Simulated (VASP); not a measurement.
**Si: single point with LDA**

The system is Si.

```
Si
1.0
    -3.32544    3.32544    1.92239
     3.32544   -3.32544    1.92239
     3.32544    3.32544   -1.92239
Si
4
Direct
  0.82120 0.17880 0.00000
  0.17880 0.82120 0.00000
  0.82120 0.82120 0.64240
  0.17880 0.17880 0.35760
```

```
Program                : VASP 6.6.1
Task                   : single point
Functional             : LDA
Potentials or basis    : VASP PAW LDA potentials, release 64 (Si)
Cutoff                 : 520 eV
k mesh                 : 8 × 8 × 8
Occupations            : gaussian, width 0.01 eV
Spin                   : no spin polarisation
Dipole correction      : no
Further INCAR settings : ALGO = Normal; EDIFF = 1e-07; NBANDS = 16
```

```
Pressure               : -1.8 GPa
Largest force          : 0.021 eV/Å
Band gap on the k mesh : 0.15 eV (least direct gap 0.28 eV)
```

Forces on the atoms (eV/Å):
```
Si  -0.015  0.015  0.000
Si   0.015 -0.015  0.000
Si   0.015  0.015  0.000
Si  -0.015 -0.015  0.000
```

Stress tensor (GPa, compression positive):
```
-1.73  0.00  0.00
 0.00 -1.73  0.00
 0.00  0.00 -1.96
```

Levels at points of the mesh, in eV from the valence-band top:
| k point | band 5 | band 6 | band 7 | band 8 | band 9 | band 10 | band 11 | band 12 |
| --- | --- | --- | --- | --- | --- | --- | --- | --- |
| (0.00, 0.00, 0.00) | -3.77 | -1.48 | -1.48 | -0.55 | 1.39 | 1.51 | 1.51 | 2.26 |
| (0.50, 0.00, 0.00) | -4.35 | -3.51 | -2.38 | -1.42 | 0.75 | 2.30 | 2.94 | 3.45 |
| (0.50, 0.50, 0.00) | -2.84 | -2.00 | -1.91 | -1.62 | 1.53 | 1.84 | 1.86 | 3.92 |
| (0.50, 0.50, 0.50) | -2.93 | -0.22 | 0.00 | 0.00 | 0.28 | 3.07 | 3.44 | 3.99 |

It took 36 s on 1 thread of Intel(R) Xeon(R) 6975P-C (Granite Rapids), with other jobs on the host, peak memory 0.21 GiB.

A k mesh can miss the band edges.
